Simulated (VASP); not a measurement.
## Lattice of Sr2MoO4 across functionals and dispersion corrections

How much does the cell of Sr2MoO4 depend on the functional? The levels: LDA, PBEsol, r2SCAN, r2SCAN + rVV10, optB88-vdW, rev-vdW-DF2 and SCAN. The start is a computed cell from the Materials Project.

Calculated with VASP 6.6.1; LDA, no spin polarisation; plane waves and PAW (Sr_sv, Mo_sv, O), in the first sound run; inputs show where later runs differ.

Report form: the programs' logs are mostly left out.

### 1. The structure

Before any relaxation, the start is as follows. Symmetry: I4/mmm, No. 139, tetragonal system. Conventional cell: a = 3.894 Å, b = 3.894 Å, c = 12.967 Å, α = 90.00°, β = 90.00°, γ = 90.00°. Sr has 9 O at 2.44 to 2.76 Å nearest. Nearest to Mo lie 6 O at 1.95 to 2.12 Å. O has 2 Mo at 1.95 Å and 4 Sr at 2.74 Å nearest. O has 1 Mo at 2.12 Å and 5 Sr at 2.44 to 2.76 Å nearest. Farther neighbours and most contacts between anions are not listed.

Structure file:

```xyz
7
Lattice="0.0000 -3.8936 0.0000 -3.8936 0.0000 0.0000 1.9468 -1.9468 -6.4837" Properties=species:S:1:pos:R:3 pbc="T T T"
Sr   -1.9468   -1.9468   -1.9314
Sr    0.0000   -3.8936   -4.5523
Mo    0.0000    0.0000    0.0000
O     0.0000   -1.9468    0.0000
O    -1.9468    0.0000    0.0000
O     0.0000   -3.8936   -2.1160
O    -1.9468   -1.9468   -4.3677
```

### 2. Relaxation with LDA

Properties are meant for the cell that this level of theory prefers, so cell and atoms are relaxed first (ISIF = 3) until forces and stress are small; EDIFFG sets the threshold. LDA, the lowest rung, knows the local density alone.

File INCAR:

```
SYSTEM = Sr2MoO4
PREC = Accurate
ENCUT = 560
EDIFF = 1E-06
NELM = 100
ISMEAR = -1
SIGMA = 0.05
LREAL = .FALSE.
ALGO = Normal
GGA = CA
NBANDS = 36
LASPH = .TRUE.
LORBIT = 11
LWAVE = .FALSE.
LCHARG = .FALSE.
KPAR = 8
IBRION = 2
NSW = 60
ISIF = 3
EDIFFG = -0.01
```

File POSCAR:

```
Sr2MoO4
1.0
    0.0000000000     -3.8935614830      0.0000000000
   -3.8935614830      0.0000000000      0.0000000000
    1.9467807415     -1.9467807415     -6.4837030641
Sr Mo O
2 1 4
Direct
    0.3510579900      0.6489420100      0.2978840200
    0.6489420100      0.3510579900      0.7021159800
    0.0000000000      0.0000000000      0.0000000000
    0.5000000000      0.0000000000      0.0000000000
    0.0000000000      0.5000000000      0.0000000000
    0.8368215200      0.1631784800      0.3263569600
    0.1631784800      0.8368215200      0.6736430400
```

File KPOINTS:

```
Automatic mesh
0
Gamma
5 5 5
0 0 0
```

The projector-augmented-wave data sets are Sr_sv, Mo_sv and O (PBE family, release 64).

Started as:

```console
$ mpirun -np 8 vasp_std
```

Wall time 65 s (8 MPI ranks of AMD EPYC 7R43, shared host); peak memory 1.9 GiB.

This run has no spin polarisation, although Mo can carry a moment. The k-mesh is coarse for a metal. The PAW data sets were made with PBE, though LDA sets exist; this is a small mismatch. The run keeps the 16 symmetry operations of its start, so it cannot find a distortion of lower symmetry.

Step by step:

```
step  energy less that of the first step (eV)  largest force (eV/Å)  pressure (GPa)  volume (Å³)
   1                                   0.0000                0.3855           -6.38        98.29
   2                                  -0.0036                0.6116            7.99        90.54
   3                                  -0.0951                0.1458            0.27        94.24
   4                                  -0.1041                0.1489            0.07        94.30
   5                                  -0.1054                0.1499           -0.02        94.33
   6                                  -0.1076                0.0241           -0.14        94.32
   7                                  -0.1076                0.0205           -0.15        94.32
   8                                  -0.1076                0.0046            0.19        94.14
   9                                  -0.1076                0.0080            0.04        94.23
```

```csv
"conventional cell, symmetrised",before,after,change
a (Å),3.894,3.871,-0.6 %
b (Å),3.894,3.871,-0.6 %
c (Å),12.967,12.574,-3.0 %
volume (Å³/atom),14.04,13.46,-4.1 %
```

The atoms that moved most (Å, as changes of fractional coordinates times the final cell):

```
atom     dx     dy      dz  length
 Sr1  0.000  0.000   0.023   0.023
 Sr2  0.000  0.000  -0.023   0.023
```

Final coordinates:

```xyz
7
Lattice="0.0000 -3.8714 0.0000 -3.8714 0.0000 0.0000 1.9357 -1.9357 -6.2870" Properties=species:S:1:pos:R:3 pbc="T T T"
Sr   -1.9357   -1.9357   -1.8494
Sr    0.0000   -3.8714   -4.4376
Mo    0.0000    0.0000    0.0000
O     0.0000   -1.9357    0.0000
O    -1.9357    0.0000    0.0000
O     0.0000   -3.8714   -2.0521
O    -1.9357   -1.9357   -4.2349
```

This step gave:

```
electrons                       : 58
bands                           : 36
irreducible k-points            : 18
symmetry operations             : 16
free energy (TOTEN)             : -57.6459 eV
energy at zero smearing         : -57.6329 eV
Fermi energy                    : 6.138 eV
pressure                        : 0.03695 GPa
metallic                        : yes
SCF cycles over all ionic steps : 68
```

It ends with a largest force of 0.008 eV/Å and a pressure of 0.04 GPa. The conventional cell has a = 3.871 and c = 12.574 Å.

### 3. Relaxation with PBEsol

This step: PBEsol, no spin polarisation; plane waves and PAW (Sr_sv, Mo_sv, O) (VASP 6.6.1).

PBEsol restores the gradient expansion of exchange and is tuned for the cells of solids.

Changes to INCAR since step 2:

```diff
@@ -9,3 +9,3 @@
 ALGO = Normal
-GGA = CA
+GGA = PS
 NBANDS = 36
```

POSCAR is that of step 2.

KPOINTS is that of step 2.

Started as:

```console
$ mpirun -np 8 vasp_std
```

Wall time 90 s (8 MPI ranks); peak memory 2.1 GiB.

The PAW data sets were made with PBE, which is usual practice but a small mismatch for other functionals.

Step by step:

```
step  energy less that of the first step (eV)  largest force (eV/Å)  pressure (GPa)  volume (Å³)
   1                                   0.0000                0.2830           -2.39        98.29
   2                                  -0.0165                0.2252            2.52        95.34
   3                                  -0.0247                0.1471            0.65        96.38
   4                                  -0.0311                0.1359            0.09        96.70
   5                                  -0.0315                0.1310           -0.08        96.81
   6                                  -0.0331                0.0281           -0.14        96.80
   7                                  -0.0332                0.0111           -0.16        96.80
   8                                  -0.0332                0.0088            0.18        96.60
   9                                  -0.0332                0.0016            0.00        96.71
```

| conventional cell, symmetrised | before | after | change |
| --- | --- | --- | --- |
| a (Å) | 3.894 | 3.902 | +0.2 % |
| b (Å) | 3.894 | 3.902 | +0.2 % |
| c (Å) | 12.967 | 12.705 | -2.0 % |
| volume (Å³/atom) | 14.04 | 13.82 | -1.6 % |

The atoms that moved most (Å, as changes of fractional coordinates times the final cell):

| atom | dx | dy | dz | length |
| --- | --- | --- | --- | --- |
| Sr1 | 0.000 | 0.000 | 0.023 | 0.023 |
| Sr2 | 0.000 | 0.000 | -0.023 | 0.023 |

The relaxed structure:

```
Sr Mo O
1.0
     0.00000   -3.90173    0.00000
    -3.90173    0.00000    0.00000
     1.95087   -1.95087   -6.35246
Sr Mo O
2 1 4
Direct
  0.35285 0.64715 0.29430
  0.64715 0.35285 0.70570
  0.00000 0.00000 0.00000
  0.50000 0.00000 0.00000
  0.00000 0.50000 0.00000
  0.83718 0.16282 0.32565
  0.16282 0.83718 0.67435
```

Numbers from this step:

```yaml
free_energy_toten: -54.3297 eV
energy_at_zero_smearing: -54.3157 eV
fermi_energy: 6.117 eV
pressure: -0.002270 GPa
scf_cycles_over_all_ionic_steps: 71
```

It ends at 13.82 Å³/atom, -1.6 % from the start, with 0.00 GPa left. The conventional cell has a = 3.902 and c = 12.705 Å.

### 4. Relaxation with r2SCAN

This step: r2SCAN, no spin polarisation; plane waves and PAW (Sr_sv, Mo_sv, O) (VASP 6.6.1).

r2SCAN adds the kinetic-energy density, costs more than a GGA and is run with LASPH.

Changes to INCAR since step 3:

```diff
@@ -9,5 +9,5 @@
 ALGO = Normal
-GGA = PS
+METAGGA = R2SCAN
+LASPH = .TRUE.
 NBANDS = 36
-LASPH = .TRUE.
 LORBIT = 11
```

POSCAR is that of step 3.

KPOINTS is that of step 3.

Started as:

```console
$ mpirun -np 8 vasp_std
```

Run time: 4.2 min. Hardware: 8 MPI ranks; peak memory 2.2 GiB.

Relaxation path:

| step | energy less that of the first step (eV) | largest force (eV/Å) | pressure (GPa) | volume (Å³) |
| --- | --- | --- | --- | --- |
| 1 | 0.0000 | 0.2176 | 0.38 | 98.29 |
| 2 | -0.0140 | 0.1798 | -0.28 | 98.76 |
| 3 | -0.0142 | 0.1921 | -0.37 | 98.83 |
| 4 | -0.0171 | 0.0805 | 0.26 | 98.46 |
| 5 | -0.0172 | 0.0802 | 0.39 | 98.38 |
| 6 | -0.0176 | 0.0404 | -0.25 | 98.73 |
| 7 | -0.0179 | 0.0121 | -0.01 | 98.60 |
| 8 | -0.0179 | 0.0099 | 0.00 | 98.61 |

```
conventional cell, symmetrised  before   after  change
                         a (Å)   3.894   3.923  +0.8 %
                         b (Å)   3.894   3.923  +0.8 %
                         c (Å)  12.967  12.816  -1.2 %
              volume (Å³/atom)   14.04   14.09  +0.3 %
```

The atoms that moved most (Å, as changes of fractional coordinates times the final cell):

| atom | dx | dy | dz | length |
| --- | --- | --- | --- | --- |
| Sr1 | 0.000 | 0.000 | 0.022 | 0.022 |
| Sr2 | 0.000 | 0.000 | -0.022 | 0.022 |
| O6 | 0.000 | 0.000 | 0.010 | 0.010 |
| O7 | 0.000 | 0.000 | -0.010 | 0.010 |

Final coordinates:

```xyz
7
Lattice="0.0000 -3.9228 0.0000 -3.9228 0.0000 0.0000 1.9614 -1.9614 -6.4078" Properties=species:S:1:pos:R:3 pbc="T T T"
Sr   -1.9614   -1.9614   -1.8863
Sr    0.0000   -3.9228   -4.5215
Mo    0.0000    0.0000    0.0000
O     0.0000   -1.9614    0.0000
O    -1.9614    0.0000    0.0000
O     0.0000   -3.9228   -2.0812
O    -1.9614   -1.9614   -4.3266
```

It ends at 14.09 Å³/atom, +0.3 % from the start, with 0.00 GPa left. The conventional cell has a = 3.923 and c = 12.816 Å.

### 5. Relaxation with r2SCAN + rVV10

This step: r2SCAN with rVV10, no spin polarisation; plane waves and PAW (Sr_sv, Mo_sv, O) (VASP 6.6.1).

LUSE_VDW switches on a nonlocal correlation term for dispersion.

Changes to INCAR since step 4:

```diff
@@ -10,2 +10,6 @@
 METAGGA = R2SCAN
+LUSE_VDW = .TRUE.
+IVDW_NL = 2
+BPARAM = 11.95
+CPARAM = 0.0093
 LASPH = .TRUE.
```

POSCAR is that of step 4.

KPOINTS is that of step 4.

Started as:

```console
$ mpirun -np 8 vasp_std
```

Wall time 7.5 min (8 MPI ranks); peak memory 3.6 GiB.

Step by step:

| step | energy less that of the first step (eV) | largest force (eV/Å) | pressure (GPa) | volume (Å³) |
| --- | --- | --- | --- | --- |
| 1 | 0.0000 | 0.2165 | -0.84 | 98.29 |
| 2 | -0.0126 | 0.1736 | 0.98 | 97.24 |
| 3 | -0.0128 | 0.1654 | 0.76 | 97.35 |
| 4 | -0.0170 | 0.1135 | -0.23 | 97.95 |
| 5 | -0.0170 | 0.1134 | -0.23 | 97.95 |
| 6 | -0.0182 | 0.0087 | -0.05 | 97.82 |

| conventional cell, symmetrised | before | after | change |
| --- | --- | --- | --- |
| a (Å) | 3.894 | 3.913 | +0.5 % |
| b (Å) | 3.894 | 3.913 | +0.5 % |
| c (Å) | 12.967 | 12.780 | -1.4 % |
| volume (Å³/atom) | 14.04 | 13.97 | -0.5 % |

The atoms that moved most (Å, as changes of fractional coordinates times the final cell):

```csv
atom,dx,dy,dz,length
Sr1,0.000,0.000,0.021,0.021
Sr2,0.000,0.000,-0.021,0.021
O7,0.000,0.000,-0.007,0.007
O6,0.000,0.000,0.007,0.007
```

Final coordinates:

```xyz
7
Lattice="0.0000 -3.9125 0.0000 -3.9125 0.0000 0.0000 1.9563 -1.9563 -6.3900" Properties=species:S:1:pos:R:3 pbc="T T T"
Sr   -1.9563   -1.9563   -1.8825
Sr    0.0000   -3.9125   -4.5076
Mo    0.0000    0.0000    0.0000
O     0.0000   -1.9563    0.0000
O    -1.9563    0.0000    0.0000
O     0.0000   -3.9125   -2.0788
O    -1.9563   -1.9563   -4.3112
```

It ends at 13.97 Å³/atom, -0.5 % from the start, with -0.05 GPa left. The conventional cell has a = 3.913 and c = 12.780 Å. Against plain r2SCAN, the dispersion term moves a by -0.3 % and c by -0.3 %.

### 6. Relaxation with optB88-vdW

This step: optB88-vdW, no spin polarisation; plane waves and PAW (Sr_sv, Mo_sv, O) (VASP 6.6.1).

optB88-vdW pairs nonlocal correlation with a B88-type exchange refitted to the binding of molecular dimers.

Changes to INCAR since step 5:

```diff
@@ -9,7 +9,7 @@
 ALGO = Normal
-METAGGA = R2SCAN
+GGA = BO
+AGGAC = 0
 LUSE_VDW = .TRUE.
-IVDW_NL = 2
-BPARAM = 11.95
-CPARAM = 0.0093
+PARAM1 = 0.1833333333
+PARAM2 = 0.22
 LASPH = .TRUE.
```

POSCAR is that of step 5.

KPOINTS is that of step 5.

Started as:

```console
$ mpirun -np 8 vasp_std
```

Elapsed: 6.2 min, on 8 MPI ranks; peak memory 4.2 GiB; 50 min of CPU time.

It ends at 14.20 Å³/atom, +1.1 % from the start, with -0.01 GPa left. The conventional cell has a = 3.933 and c = 12.851 Å.

### 7. Relaxation with rev-vdW-DF2

This step: rev-vdW-DF2, no spin polarisation; plane waves and PAW (Sr_sv, Mo_sv, O) (VASP 6.6.1).

rev-vdW-DF2 revises the exchange of vdW-DF2 for solids.

Changes to INCAR since step 6:

```diff
@@ -9,7 +9,8 @@
 ALGO = Normal
-GGA = BO
+GGA = MK
 AGGAC = 0
 LUSE_VDW = .TRUE.
-PARAM1 = 0.1833333333
-PARAM2 = 0.22
+PARAM1 = 0.1234
+PARAM2 = 0.711357
+ZAB_VDW = -1.8867
 LASPH = .TRUE.
```

POSCAR is that of step 6.

KPOINTS is that of step 6.

Started as:

```console
$ mpirun -np 8 vasp_std
```

Wall time 5.9 min (8 MPI ranks); peak memory 4.2 GiB.

It ends at 14.08 Å³/atom, +0.3 % from the start, with -0.01 GPa left. The conventional cell has a = 3.922 and c = 12.810 Å.

### 8. Relaxation with SCAN

This step: SCAN, no spin polarisation; plane waves and PAW (Sr_sv, Mo_sv, O) (VASP 6.6.1).

SCAN adds the kinetic-energy density; it is numerically more delicate than r2SCAN.

Changes to INCAR since step 7:

```diff
@@ -9,8 +9,3 @@
 ALGO = Normal
-GGA = MK
-AGGAC = 0
-LUSE_VDW = .TRUE.
-PARAM1 = 0.1234
-PARAM2 = 0.711357
-ZAB_VDW = -1.8867
+METAGGA = SCAN
 LASPH = .TRUE.
```

POSCAR is that of step 7.

KPOINTS is that of step 7.

Started as:

```console
$ mpirun -np 8 vasp_std
```

Wall time 5.5 min (8 MPI ranks); peak memory 2.2 GiB; 44 min of CPU time.

It ends at 14.02 Å³/atom, -0.1 % from the start, with -0.02 GPa left. The conventional cell has a = 3.916 and c = 12.802 Å.

### 9. The cells as a table

This step: relaxed cells at several levels; plane waves and PAW (VASP 6.6.1).

This step runs nothing: it gathers the runs above.

Lengths are those of the conventional cell; cost is the wall time of each run, as given at its step, times its ranks, without the set-up around it. Results by level, by row:

| level | volume (Å³/atom) | change from the start (%) | a (Å) | c (Å) | cost (core minutes) |
| --- | --- | --- | --- | --- | --- |
| LDA | 13.46 | -4.1 | 3.871 | 12.57 | 8.67 |
| PBEsol | 13.82 | -1.6 | 3.902 | 12.71 | 12 |
| r2SCAN | 14.09 | 0.3 | 3.923 | 12.82 | 33.6 |
| r2SCAN + rVV10 | 13.97 | -0.5 | 3.913 | 12.78 | 60.1 |
| optB88-vdW | 14.2 | 1.1 | 3.933 | 12.85 | 49.7 |
| rev-vdW-DF2 | 14.08 | 0.3 | 3.922 | 12.81 | 47.2 |
| SCAN | 14.02 | -0.1 | 3.916 | 12.8 | 44 |

### 10. Outcome

```yaml
volume_lda: 13.46 Å³/atom
volume_pbesol: 13.82 Å³/atom
volume_r2scan: 14.09 Å³/atom
volume_r2scan_rvv10: 13.97 Å³/atom
volume_optb88_vdw: 14.20 Å³/atom
volume_rev_vdw_df2: 14.08 Å³/atom
volume_scan: 14.02 Å³/atom
```

**Reading.** For Sr2MoO4 the levels give volumes between 13.46 Å³/atom (LDA) and 14.20 Å³/atom (optB88-vdW), a spread of 5.5 %, while the cost of the finished runs spans a factor of 6.9. The costs hold the number of ionic steps as well as the price of the functional. Adding rVV10 to r2SCAN changes the volume by -0.8 % (a by -0.3 % and c by -0.3 %). Within 0.02 Å all end in space group I4/mmm; the runs can't lower the symmetry of the start. The k-sampling is coarse for a metal, so the Fermi level, pressures and the shape of the cell carry errors. Magnetism was not tested. Each is a single relaxation on the plane waves of the start cell, so larger changes of volume carry a basis-set error that was not tested here. Zero-point and thermal expansion are not included.

[Lines on the potential files, build, host, timing and source positions are cut from VASP's logs without a mark.]

[Logs are printed without paths, hosts, clocks, repeated set-up lines and the standing remarks that a program may print on its own settings, such as how far it seeks lower states.]

[Hosts, paths, dates, database ids (printed as entryN), source tags and the programs' standing remarks are cut or masked in the printed files.]

[A measured line is paired with the nearest computed mode of its activity, which favours agreement.]

[In band tables of VASP the shares of atoms and orbitals are scaled to a sum of 1 inside the atoms' spheres.]
